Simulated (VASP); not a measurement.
# CsLi15S8 (a cell with a defect) in VASP: single point with PBE

Aim: the single point of CsLi15S8 (a cell with a defect) with PBE.

Program: VASP 6.6.1. These are calculated values, not measurements. Logs are shortened: lines on timing, memory, paths and dates and some standing lists are left out, and cuts for length are marked.

## (1) Starting point

The cell holds a defect, 24 atoms: a = 8.019 Å, b = 8.019 Å, c = 8.019 Å, α = 60.00°, β = 60.00°, γ = 60.00°.

## (2) Single point, PBE

Input file INCAR:

```
SYSTEM = CsLi15S8
ALGO = Normal
EDIFF = 1E-6
ENCUT = 520
GGA = PE
ISIF = 2
ISMEAR = -1
LASPH = .TRUE.
LCHARG = .FALSE.
LREAL = Auto
LWAVE = .FALSE.
NBANDS = 69
NELM = 60
PREC = Accurate
SIGMA = 0.01
```

Input file KPOINTS:

```
k-points
0
G
  3 3 3
  0 0 0
```

Input file POSCAR:

```
CsLi15S8
1.0
    0.0000000000      5.6703356858      5.6703356858
    5.6703356858      0.0000000000      5.6703356858
    5.6703356858      5.6703356858      0.0000000000
Cs Li S
1 15 8
Direct
    0.3750000000      0.3750000000      0.3750000000
    0.3789901594      0.3789901594      0.8710098406
    0.3789901594      0.8710098406      0.3789901594
    0.3789901594      0.8710098406      0.8710098406
    0.8710098406      0.3789901594      0.3789901594
    0.8710098406      0.3789901594      0.8710098406
    0.8710098406      0.8710098406      0.3789901594
    0.8750000000      0.8750000000      0.8750000000
    0.1250000000      0.1250000000      0.1250000000
    0.1162449297      0.1162449297      0.6337550703
    0.1162449297      0.6337550703      0.1162449297
    0.1162449297      0.6337550703      0.6337550703
    0.6337550703      0.1162449297      0.1162449297
    0.6337550703      0.1162449297      0.6337550703
    0.6337550703      0.6337550703      0.1162449297
    0.6250000000      0.6250000000      0.6250000000
    0.0004951430      0.0004951430      0.0004951430
    0.0004951430      0.0004951430      0.4985145710
    0.0004951430      0.4985145710      0.0004951430
   -0.0491853723      0.5163951241      0.5163951241
    0.4985145710      0.0004951430      0.0004951430
    0.5163951241     -0.0491853723      0.5163951241
    0.5163951241      0.5163951241     -0.0491853723
    0.5163951241      0.5163951241      0.5163951241
```

Potentials or basis: VASP PAW PBE potentials, release 64 (Cs_sv, Li_sv, S).

Command:

```console
$ cat potpaw_PBE.64/Cs_sv/POTCAR potpaw_PBE.64/Li_sv/POTCAR potpaw_PBE.64/S/POTCAR > POTCAR
$ mpirun -np 1 vasp_std > vasp.out
```

OUTCAR:

```text
SYSTEM = CsLi15S8
   EDIFF = 1E-6
   ENCUT = 520
   GGA = PE
   ISIF = 2
   ISMEAR = -1
   LASPH = .TRUE.
   LREAL = Auto
   NELM = 60
   PREC = Accurate

 ion  position               nearest neighbor table
   1  0.375  0.375  0.375-  20 2.78  22 2.78  23 2.78  24 2.78
   2  0.379  0.379  0.871-  23 2.34  24 2.34  19 2.48  21 2.48
   3  0.379  0.871  0.379-  22 2.34  24 2.34  18 2.48  21 2.48
   4  0.379  0.871  0.871-  22 2.34  23 2.34  17 2.48  21 2.48
   5  0.871  0.379  0.379-  20 2.34  24 2.34  18 2.48  19 2.48
   6  0.871  0.379  0.871-  20 2.34  23 2.34  17 2.48  19 2.48
[... 8 lines left out ...]
  15  0.634  0.634  0.116-  19 2.40  21 2.40  23 2.63  24 2.63
  16  0.625  0.625  0.625-  20 2.13  22 2.13  23 2.13  24 2.13
  17  0.000  0.000  0.000-  10 2.40  11 2.40  13 2.40   9 2.45   8 2.47   7 2.48   4 2.48   6 2.48
[... 11 lines left out ...]
  23  0.516  0.516  0.951-  16 2.13   4 2.34   6 2.34   2 2.34  13 2.63  15 2.63  11 2.63   1 2.78

  24  0.516  0.516  0.516-  16 2.13   3 2.34   5 2.34   2 2.34  14 2.63  15 2.63  12 2.63   1 2.78

  LATTYP: Found a face centered cubic cell.
 ALAT       =    11.3406713716

  Lattice vectors:

 A1 = (   0.0000000000,   5.6703356858,   5.6703356858)
 A2 = (   5.6703356858,   0.0000000000,   5.6703356858)
 A3 = (   5.6703356858,   5.6703356858,   0.0000000000)

Analysis of symmetry for initial positions (statically):
=====================================================================
 Subroutine PRICEL returns:
 Original cell was already a primitive cell.

 Routine SETGRP: Setting up the symmetry group for a
 face centered cubic supercell.

 Subroutine GETGRP returns: Found 24 space group operations
 (whereof  6 operations were pure point group operations)
 out of a pool of 48 trial point group operations.

The static configuration has the point symmetry C_3v.
 The point group associated with its full space group is T_d .

Analysis of symmetry for dynamics (positions and initial velocities):
=====================================================================
 Subroutine PRICEL returns:
 Original cell was already a primitive cell.

 Routine SETGRP: Setting up the symmetry group for a
 face centered cubic supercell.

 Subroutine GETGRP returns: Found 24 space group operations
 (whereof  6 operations were pure point group operations)
 out of a pool of 48 trial point group operations.

The dynamic configuration has the point symmetry C_3v.
 The point group associated with its full space group is T_d .

[... 124 lines left out ...]
   NSW    =      0    number of steps for IOM
   IBRION =     -1    ionic relax: 0-MD 1-quasi-New 2-CG
   NFREE  =      0    steps in history (QN), initial steepest desc. (CG)
   ISIF   =      2    stress and relaxation
   ISYM   =      2    0-nonsym 1-usesym 2-fastsym
   POTIM  = 0.5000    time-step for ionic-motion
   TEBEG  =    0.0;   TEEND  =   0.0 temperature during run
   PSTRESS=    0.0 pullay stress
   NELECT =     102.0000    total number of electrons
   NUPDOWN=      -1.0000    fix difference up-down
   EMIN   =  10.00;   EMAX   =-10.00  energy-range for DOS
   EFERMI =   0.00;   METHOD = LEGACY
   ISMEAR =    -1;   SIGMA  =   0.01  broadening in eV -4-tet -1-fermi 0-gaus
   EFERMI_NEDOS =   21; number of points for ismear=-14 and -15
   IALGO  =     38    algorithm
   IMIX   =      4    mixing-type and parameters
     AMIX     =   0.40;   BMIX     =  1.00
     AMIX_MAG =   1.60;   BMIX_MAG =  1.00
  volume/ion in A,a.u.               =      15.19       102.53
  Fermi-wavevector in a.u.,A,eV,Ry     =   1.070671  2.023275 15.596859  1.146337
  Thomas-Fermi vector in A             =   2.206388
   LORBIT       =      0    0 simple, 1 ext, 2 COOP (PROOUT), +10 PAW based schemes
   GGA     = PE    functional components
   LHFCALC =     F    Hartree Fock is set to
   AEXX    =    0.0000 exact exchange contribution
   IVDW    =     0    specifies the selected vdW correction
   LEPSILON=     F    determine dielectric tensor
   LRPA    =     F    only Hartree local field effects (RPA)
 non-spin polarized calculation
  energy-cutoff  :      520.00
  volume of cell :      364.63
 maximum number of plane-waves:      9841
   NGX = 29   NGY = 29   NGZ = 29

 number of electron     102.0000013 magnetization

 Free energy of the ion-electron system (eV)
  ---------------------------------------------------
  ext. energy  EPLUGINS =         0.00000000
  ---------------------------------------------------
  free energy    TOTEN  =       -89.31138485 eV

  energy without entropy =      -89.31138485  energy(sigma->0) =      -89.31138485

 E-fermi :   3.0321     XC(G=0):  -8.8702

 val. band max:        2.6777093079   @ k =  -0.3333   0.3333   0.0000
 cond. band min:       5.4916445111   @ k =   0.0000   0.0000   0.0000
 fundamental gap:      2.8139352033
 Fermi energy:         3.0320749350

 k-point     1 :       0.0000    0.0000    0.0000
  band No.  band energies     occupation
      1     -42.5399      2.00000
      2     -42.5370      2.00000
      3     -42.5370      2.00000
      4     -42.5370      2.00000
      5     -42.5368      2.00000
      6     -42.5368      2.00000
[... 253 lines left out ...]
     62       8.7264      0.00000
     63       8.7884      0.00000
 [bands above 63 left out]

------------------------ aborting loop because EDIFF is reached ----------------------------------------

  FORCE on cell =-STRESS in cart. coord.  units (eV):
  Direction    XX          YY          ZZ          XY          YZ          ZX
  --------------------------------------------------------------------------------------
  -------------------------------------------------------------------------------------
  Total       18.2278731     18.2278731     18.2278731      0.0000000     -0.0000000      0.0000000
  in kB       80.0922091     80.0922091     80.0922091      0.0000000     -0.0000000      0.0000000
  external PRESSURE =      80.0922091 kB  Pullay stress =       0.0000000 kB

 VOLUME and BASIS-vectors are now :
 -----------------------------------------------------------------------------
  energy-cutoff  :      520.00
  volume of cell :      364.63
      direct lattice vectors                 reciprocal lattice vectors
     0.000000000  5.670335686  5.670335686    -0.088178201  0.088178201  0.088178201
     5.670335686  0.000000000  5.670335686     0.088178201 -0.088178201  0.088178201
     5.670335686  5.670335686  0.000000000     0.088178201  0.088178201 -0.088178201

 POSITION                                       TOTAL-FORCE (eV/Angst)
 -----------------------------------------------------------------------------------
      4.25275      4.25275      4.25275        -0.000000     -0.000000     -0.000000
      7.08792      7.08792      4.29800        -0.000000     -0.000000     -0.003257
      7.08792      4.29800      7.08792        -0.000000     -0.003257     -0.000000
      9.87784      7.08792      7.08792         0.003257     -0.000000     -0.000000
      4.29800      7.08792      7.08792        -0.003257     -0.000000     -0.000000
      7.08792      9.87784      7.08792        -0.000000      0.003257     -0.000000
[... 16 lines left out ...]
      8.31957      8.31957      5.85627        -0.010351     -0.010351      0.010351
      5.85627      5.85627      5.85627         0.010351      0.010351      0.010351
 -----------------------------------------------------------------------------------
    total drift:                                0.000001      0.000001     -0.000000

  FREE ENERGIE OF THE ION-ELECTRON SYSTEM (eV)
  ---------------------------------------------------
  free  energy   TOTEN  =       -89.3113848532 eV

  energy  without entropy=      -89.3113848532  energy(sigma->0) =      -89.31138485
```

stdout:

```text
POSCAR found type information on POSCAR CsLiS
 POSCAR found :  3 types and      24 ions
 scaLAPACK will be used
 LDA part: xc-table for (Slater+PW92), standard interpolation
 POSCAR, INCAR and KPOINTS ok, starting setup
 FFT: planning ... GRIDC
 FFT: planning ... GRID_SOFT
 FFT: planning ... GRID
 WAVECAR not read
 entering main loop
```

It took 2.2 min on 1 thread of Intel Xeon Platinum 8488C (Sapphire Rapids), shared host; peak memory 0.49 GiB.

Results:

```yaml
Free_energy: -89.3114 eV
Largest_force: 0.018 eV/Å
Band_gap_on_the_k_mesh: 2.81 eV, indirect (least direct gap 3.27 eV)
```

Forces on the atoms (eV/Å):
```
Cs   0.000  0.000  0.000
Li   0.000  0.000 -0.003
Li   0.000 -0.003  0.000
Li   0.003  0.000  0.000
Li  -0.003  0.000  0.000
Li   0.000  0.003  0.000
Li   0.000  0.000  0.003
Li   0.000  0.000  0.000
Li   0.000  0.000  0.000
Li   0.000  0.000 -0.004
Li   0.000 -0.004  0.000
Li   0.004  0.000  0.000
Li  -0.004  0.000  0.000
Li   0.000  0.004  0.000
Li   0.000  0.000  0.004
Li   0.000  0.000  0.000
S   -0.001 -0.001 -0.001
S    0.001  0.001 -0.001
S    0.001 -0.001  0.001
S    0.010 -0.010 -0.010
S   -0.001  0.001  0.001
S   -0.010  0.010 -0.010
S   -0.010 -0.010  0.010
S    0.010  0.010  0.010
```

Caveat: the cutoff is under 1.25 times the usual one of these potentials, so pressure, stress and relaxed cells hold a basis-set (Pulay) error; spin-orbit coupling is left out, which moves the levels of the heavy elements. As with any semilocal functional, this PBE gap is likely too small.
